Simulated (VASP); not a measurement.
YSb, 2 atoms in the cell. The typed cell holds 2 atoms: a = 4.377 Å, b = 4.377 Å, c = 4.377 Å, α = 60.00°, β = 60.00°, γ = 60.00°.  The cell isn't the ideal one: atoms moved at random, drawn with an rms of 0.05 Å.

| Quantity | Value |
| --- | --- |
| Program | VASP 6.6.1 |
| Task | single point |
| Functional | PBE |
| Potentials or basis | VASP PAW PBE potentials, release 64 (Sb, Y_sv) |
| Cutoff | 520 eV |
| k mesh | 8 × 8 × 8 |
| Occupations | fermi-dirac, width 0.05 eV |
| Spin | no spin polarisation |
| Further INCAR settings | ALGO = Normal; EDIFF = 1e-07; NBANDS = 15 |

Potentials or basis: VASP PAW PBE potentials, release 64 (Sb, Y_sv).

The run is started by

```bash
$ cat potpaw_PBE.64/Sb/POTCAR potpaw_PBE.64/Y_sv/POTCAR > POTCAR
$ mpirun -np 1 vasp_std > vasp.out
```

Hardware: 1 thread of Intel(R) Xeon(R) Platinum 8488C (Sapphire Rapids), with other jobs on the host.

Task: Estimate the wall time of this run.

Result: Wall time 4.2 min on 1 thread of Intel(R) Xeon(R) Platinum 8488C (Sapphire Rapids) (shared host), peak memory 0.42 GiB. Counts: scf iterations 16, k points 260.
